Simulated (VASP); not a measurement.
# Lattice of TiFe, functional by functional, part 3 of 3

How much does the relaxed cell of TiFe depend on the functional? The starting structure is a measured crystal structure from the Crystallography Open Database.

VASP 6.6.1.

Results so far: PBEsol 12.34 Å³ an atom; LDA 11.98 Å³ an atom; PBE 12.82 Å³ an atom; PBEsol + D3(BJ) 11.94 Å³ an atom; r2SCAN 12.70 Å³ an atom; r2SCAN + rVV10 12.61 Å³ an atom.

### Step 8. Relaxation with rev-vdW-DF2

Level of this step: rev-vdW-DF2, spin-polarised from a ferromagnetic start; plane waves and PAW (Fe, Ti_sv) (VASP).

rev-vdW-DF2 revises the exchange of vdW-DF2 for solids. This run starts from the cell of an earlier relaxation, which isn't shown; the restart sets up the plane waves anew.

File INCAR:

```
SYSTEM = TiFe
PREC = Accurate
ENCUT = 450
EDIFF = 1E-06
NELM = 100
ISMEAR = 1
SIGMA = 0.1
LREAL = .FALSE.
ALGO = Normal
GGA = MK
AGGAC = 0
LUSE_VDW = .TRUE.
PARAM1 = 0.1234
PARAM2 = 0.711357
ZAB_VDW = -1.8867
LASPH = .TRUE.
ISPIN = 2
MAGMOM = 3 1
LMAXMIX = 4
LORBIT = 11
LWAVE = .FALSE.
LCHARG = .FALSE.
KPAR = 2
IBRION = 2
NSW = 50
ISIF = 3
EDIFFG = -0.01
```

File POSCAR:

```
TiFe
1.0
    2.9304814107      0.0000000000      0.0000000000
    0.0000000000      2.9304814107      0.0000000000
    0.0000000000      0.0000000000      2.9304814107
Fe Ti
1 1
Direct
    0.0000000000      0.0000000000      0.0000000000
    0.5000000000      0.5000000000      0.5000000000
```

File KPOINTS:

```
Automatic mesh
0
Gamma
10 10 10
0 0 0
```

Potentials, in the order of the species: Fe and Ti_sv (PBE family, release 64).

The run is started by

```console
$ mpirun -np 2 vasp_std
```

The program printed:

```text
[banner, memory and clock lines left out]
running    2 mpi-ranks, on    1 nodes
[...]
[... a notice as in an earlier step ...]

 [... a notice as in an earlier step ...]

 LDA part: xc-table for (Slater+PW92), standard interpolation
 POSCAR, INCAR and KPOINTS ok, starting setup
[...]
entering main loop
       N       E                     dE             d eps       ncg     rms          rms(c)
DAV:   1     0.153951044732E+03    0.15395E+03   -0.97499E+03  3640   0.150E+03
DAV:   2    -0.100508012102E+01   -0.15496E+03   -0.15018E+03  3888   0.354E+02
DAV:   3    -0.129963442357E+02   -0.11991E+02   -0.11863E+02  5840   0.928E+01
DAV:   4    -0.134609414550E+02   -0.46460E+00   -0.46346E+00  4128   0.146E+01
[...]
DAV:  14    -0.124422737429E+02    0.20210E-04   -0.15272E-05  5056   0.345E-02    0.311E-02
DAV:  15    -0.124422675789E+02    0.61640E-05   -0.16099E-05  4200   0.402E-02    0.137E-02
DAV:  16    -0.124422668035E+02    0.77537E-06   -0.16047E-06  2192   0.111E-02
[...]
DAV:   8    -0.124422603493E+02   -0.99476E-07   -0.16434E-06  3104   0.795E-03
   2 F= -.12442260E+02 E0= -.12442216E+02  d E =0.645423E-05  mag=     0.0000
 trial-energy change:    0.000006  1 .order   -0.000001   -0.000077    0.000074
 step:   0.4329(harm=  0.5091)  dis= 0.00000  next Energy=   -12.442283 (dE=-0.161E-04)
[...]
N       E                     dE             d eps       ncg     rms          rms(c)
DAV:   1    -0.124427229491E+02   -0.46270E-03   -0.10294E-02  3648   0.145E+00    0.192E-01
DAV:   2    -0.124428153514E+02   -0.92402E-04   -0.48431E-03  4080   0.888E-01    0.280E-01
DAV:   3    -0.124423734461E+02    0.44191E-03   -0.37689E-03  5128   0.683E-01    0.119E-01
DAV:   4    -0.124422755972E+02    0.97849E-04   -0.30905E-04  4960   0.181E-01    0.185E-02
DAV:   5    -0.124422809705E+02   -0.53733E-05   -0.17759E-05  5400   0.260E-02    0.172E-02
DAV:   6    -0.124422851508E+02   -0.41803E-05   -0.94426E-06  5688   0.169E-02    0.901E-03
DAV:   7    -0.124422862034E+02   -0.10526E-05   -0.29855E-06  3528   0.135E-02    0.154E-03
DAV:   8    -0.124422862339E+02   -0.30448E-07   -0.46847E-07  2072   0.474E-03
   3 F= -.12442286E+02 E0= -.12442240E+02  d E =-.194304E-04  mag=     0.0000
[...]
reached required accuracy - stopping structural energy minimisation
```

Run time: 31 s. Hardware: 2 MPI ranks of Intel Xeon 6975P-C (Granite Rapids), shared host; peak memory 0.5 GiB.

Parts of OUTCAR (step 8):

```text
  Total        0.0035135      0.0035135      0.0035135     -0.0000000     -0.0000000      0.0000000
  in kB        0.2239112      0.2239112      0.2239112     -0.0000000     -0.0000000      0.0000000
  external PRESSURE =       0.2239112 kB  Pullay stress =       0.0000000 kB

 POSITION                                       TOTAL-FORCE (eV/Angst)
 -----------------------------------------------------------------------------------
      0.00000      0.00000      0.00000        -0.000000      0.000000      0.000000
      1.46474      1.46474      1.46474         0.000000     -0.000000      0.000000
 -----------------------------------------------------------------------------------
    total drift:                                0.000000      0.000000      0.000000

  FREE ENERGIE OF THE ION-ELECTRON SYSTEM (eV)
  ---------------------------------------------------
  free  energy   TOTEN  =       -12.4422862339 eV

  energy  without entropy=      -12.4421473039  energy(sigma->0) =      -12.44223992

 magnetization (x)
# of ion       s       p       d       tot
------------------------------------------
    1       -0.000  -0.000   0.000   0.000
    2       -0.000  -0.000  -0.000  -0.000
--------------------------------------------------
tot         -0.000  -0.000   0.000   0.000

[... 2 parts as in an earlier step ...]

[... 2 further parts left out ...]
[key lines of the parts left out:]
E-fermi :   8.6803
```

With rev-vdW-DF2 the relaxed cell holds 12.570 Å³ an atom, -4.62 % against the measured cell, with a = 2.929 Å. That is +1.89 % from PBEsol.

### Step 9. Relaxation with AM05

AM05 is built from the electron gas and the surface model, and does well on lattice constants. This run starts from the cell of an earlier relaxation, which isn't shown; the restart sets up the plane waves anew.

Changes to INCAR since step 8:

```diff
@@ -9,9 +9,3 @@
 ALGO = Normal
-GGA = MK
-AGGAC = 0
-LUSE_VDW = .TRUE.
-PARAM1 = 0.1234
-PARAM2 = 0.711357
-ZAB_VDW = -1.8867
-LASPH = .TRUE.
+GGA = AM
 ISPIN = 2
```

File POSCAR:

```
TiFe
1.0
    2.9100815450      0.0000000000      0.0000000000
    0.0000000000      2.9100815450      0.0000000000
    0.0000000000      0.0000000000      2.9100815450
Fe Ti
1 1
Direct
    0.0000000000      0.0000000000      0.0000000000
    0.5000000000      0.5000000000      0.5000000000
```

KPOINTS is that of step 8.

The run is started by

```console
$ mpirun -np 2 vasp_std
```

The program printed:

```text
[... set-up lines as in an earlier step ...]
 entering main loop
       N       E                     dE             d eps       ncg     rms          rms(c)
DAV:   1     0.145879536113E+03    0.14588E+03   -0.96720E+03  3672   0.150E+03
DAV:   2    -0.683220564877E+01   -0.15271E+03   -0.14789E+03  3928   0.352E+02
DAV:   3    -0.185759173605E+02   -0.11744E+02   -0.11601E+02  5856   0.915E+01
DAV:   4    -0.189945459062E+02   -0.41863E+00   -0.41823E+00  4136   0.141E+01
[...]
DAV:  14    -0.177271387728E+02    0.20058E-04   -0.15692E-05  4480   0.360E-02    0.325E-02
DAV:  15    -0.177271327711E+02    0.60017E-05   -0.20193E-05  4176   0.473E-02    0.143E-02
DAV:  16    -0.177271324464E+02    0.32463E-06   -0.13926E-06  1952   0.144E-02
   1 F= -.17727132E+02 E0= -.17726959E+02  d E =-.177271E+02  mag=     0.0002
[...]
N       E                     dE             d eps       ncg     rms          rms(c)
DAV:   1    -0.177276539230E+02   -0.52115E-03   -0.12497E-02  3648   0.161E+00    0.214E-01
[...]
DAV:   7    -0.177271296580E+02   -0.21339E-05   -0.43978E-06  3824   0.167E-02    0.210E-03
DAV:   8    -0.177271296357E+02    0.22276E-07   -0.56766E-07  2312   0.520E-03
   2 F= -.17727130E+02 E0= -.17726955E+02  d E =0.281076E-05  mag=     0.0000
 trial-energy change:    0.000003  1 .order    0.000001   -0.000030    0.000032
 step:   0.4833(harm=  0.4833)  dis= 0.00000  next Energy=   -17.727140 (dE=-0.729E-05)
[...]
N       E                     dE             d eps       ncg     rms          rms(c)
DAV:   1    -0.177272802955E+02   -0.15064E-03   -0.33196E-03  3648   0.832E-01    0.110E-01
DAV:   2    -0.177273203950E+02   -0.40100E-04   -0.15627E-03  4112   0.507E-01    0.163E-01
DAV:   3    -0.177271664622E+02    0.15393E-03   -0.12007E-03  5096   0.391E-01    0.648E-02
DAV:   4    -0.177271374542E+02    0.29008E-04   -0.91727E-05  4976   0.996E-02    0.108E-02
DAV:   5    -0.177271389952E+02   -0.15410E-05   -0.54649E-06  4504   0.144E-02    0.959E-03
DAV:   6    -0.177271400619E+02   -0.10666E-05   -0.33720E-06  4536   0.935E-03    0.544E-03
DAV:   7    -0.177271401120E+02   -0.50164E-07   -0.10973E-06  2760   0.827E-03
   3 F= -.17727140E+02 E0= -.17726965E+02  d E =-.766559E-05  mag=     0.0000
[...]
reached required accuracy - stopping structural energy minimisation
```

Wall time 14 s (2 MPI ranks); peak memory 0.28 GiB; 27 s of CPU time.

Parts of OUTCAR (step 9):

```text
  Total        0.0049405      0.0049405      0.0049405     -0.0000000     -0.0000000      0.0000000
  in kB        0.3214192      0.3214192      0.3214192     -0.0000000     -0.0000000      0.0000000
  external PRESSURE =       0.3214192 kB  Pullay stress =       0.0000000 kB

 POSITION                                       TOTAL-FORCE (eV/Angst)
 -----------------------------------------------------------------------------------
      0.00000      0.00000      0.00000         0.000000      0.000000      0.000000
      1.45469      1.45469      1.45469        -0.000000      0.000000      0.000000
 -----------------------------------------------------------------------------------
    total drift:                               -0.000000      0.000000      0.000000

  FREE ENERGIE OF THE ION-ELECTRON SYSTEM (eV)
  ---------------------------------------------------
  free  energy   TOTEN  =       -17.7271401120 eV

  energy  without entropy=      -17.7266157697  energy(sigma->0) =      -17.72696533

 magnetization (x)
# of ion       s       p       d       tot
------------------------------------------
    1        0.000  -0.000   0.000   0.000
    2       -0.000  -0.000  -0.000  -0.000
--------------------------------------------------
tot          0.000  -0.000   0.000   0.000

[... 2 parts as in an earlier step ...]

[... 2 further parts left out ...]
[key lines of the parts left out:]
E-fermi :   8.8618
```

With AM05 the relaxed cell holds 12.313 Å³ an atom, -6.57 % against the measured cell, with a = 2.909 Å. That is -0.20 % from PBEsol.

### Step 10. Comparison

```csv
level,volume (Å³/atom),against the measured cell (%),a (Å),pressure left (GPa),core minutes
PBEsol,12.337,-6.38,2.9113,0.05,1.36
LDA,11.976,-9.12,2.8826,0.03,1.67
PBE,12.823,-2.69,2.949,-0.08,0.7
PBEsol + D3(BJ),11.935,-9.44,2.8793,0.05,1.61
r2SCAN,12.697,-3.65,2.9393,-0.04,9.1
r2SCAN + rVV10,12.612,-4.3,2.9328,-0.08,10.4
rev-vdW-DF2,12.57,-4.62,2.9295,0.02,2.9
AM05,12.313,-6.57,2.9094,0.03,1.27
```

Core minutes are wall time times ranks, summed over the relaxations behind a row (those for a bulk modulus apart), on shared hosts.

### Step 11. What came out

```
volume, PBEsol          : 12.34 Å³/atom
volume, LDA             : 11.98 Å³/atom
volume, PBE             : 12.82 Å³/atom
volume, PBEsol + D3(BJ) : 11.94 Å³/atom
volume, r2SCAN          : 12.70 Å³/atom
volume, r2SCAN + rVV10  : 12.61 Å³/atom
volume, rev-vdW-DF2     : 12.57 Å³/atom
volume, AM05            : 12.31 Å³/atom
```

In words: Across 8 levels the volume of TiFe spans 7.4 %, from 11.94 Å³ an atom (PBEsol + D3(BJ)) to 12.82 Å³ (PBE). Against the measured volume of the starting structure, PBE comes nearest (-2.7 %) and PBEsol + D3(BJ) lies farthest (-9.4 %). The measured cell holds zero-point expansion and, unless it was taken cold, thermal expansion, which the runs lack, so small differences decide nothing. Adding D3(BJ) to PBEsol changes the volume by -3.3 %. Adding rVV10 to r2SCAN changes the volume by -0.7 %. LASPH is on in some of these runs and off in others, which adds a little to the differences. All runs keep the symmetry of the start, so they can't find a distortion of lower symmetry. Further runs on this material are not shown.

[Lines on the potential files, build, host, timing and source positions are cut from VASP's logs without a mark.]

[Logs are printed without paths, hosts, clocks, repeated set-up lines and the standing remarks that a program may print on its own settings, such as how far it seeks lower states.]

[Hosts, paths, dates, database ids (printed as entryN), source tags and the programs' standing remarks are cut or masked in the printed files.]
